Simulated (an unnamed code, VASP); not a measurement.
Si4HCl: VASP beside the unnamed code

```
CELL_PARAMETERS angstrom
7.66719 0.00000 0.00000
-3.83359 6.63998 0.00000
0.00000 0.00000 27.50485
ATOMIC_POSITIONS crystal
Si 0.66667 0.33333 0.34321
Si 0.66667 0.83333 0.34321
Si 0.16667 0.33333 0.34321
Si 0.16667 0.83333 0.34321
Si 0.50000 0.50000 0.37166
Si 0.50000 0.00000 0.37166
Si 0.00000 0.50000 0.37166
Si 0.00000 0.00000 0.37166
Si 0.99963 0.49968 0.45688
Si 0.99996 0.00001 0.45696
Si 0.49988 0.49977 0.45697
Si 0.49993 0.99992 0.45697
Si 0.83332 0.66661 0.48492
Si 0.83321 0.16652 0.48501
Si 0.33293 0.66635 0.48481
Si 0.33324 0.16648 0.48507
H 0.66644 0.33318 0.28858
H 0.66663 0.83325 0.28858
H 0.16676 0.33333 0.28858
H 0.16672 0.83336 0.28858
Cl 0.83408 0.66677 0.56022
Cl 0.83399 0.16631 0.56028
Cl 0.33138 0.66500 0.56012
Cl 0.33348 0.16644 0.56037
```

Alike in both runs: task single point; functional PBE; dispersion D3(BJ); k mesh 3 × 3 × 1; occupations gaussian, width 0.05 eV; no spin polarisation.

```csv
,VASP,unnamed code
version,VASP 6.6.1,unnamed code
potentials or method,"VASP PAW PBE potentials, release 64 (Si, H, Cl)","scalar-relativistic, plane waves, PAW"
plane-wave cutoff (eV),520,420
valence electrons in the cell,96,96
```

|  | VASP | unnamed code | unnamed code less VASP |
| --- | --- | --- | --- |
| gap on the k mesh at the Fermi level (eV) | 1.24 | 1.24 | -0.002 |
| least direct gap on the mesh (eV) | 1.24 | 1.24 | -0.002 |
| rms of the force components (eV/Å) | 0.048 | 0.047 | -0.0015 |

Atom by atom the forces differ by 0.014 eV/Å (rms over components).

Cost of the runs:

- unnamed code: 15 s of wall time on 4 threads of an Intel Xeon Platinum 8259CL (Skylake/Cascade Lake), started by `dft run input.yaml --threads 4 --pin off --max-ram 10240MiB --backend cpu --events-out ev --progress --plain --runs-dir out`.

Each run was timed once on a shared host, so it is rough. A run may also have computed things that aren't shown. The unnamed code was a development build. These times show the scale of the cost.
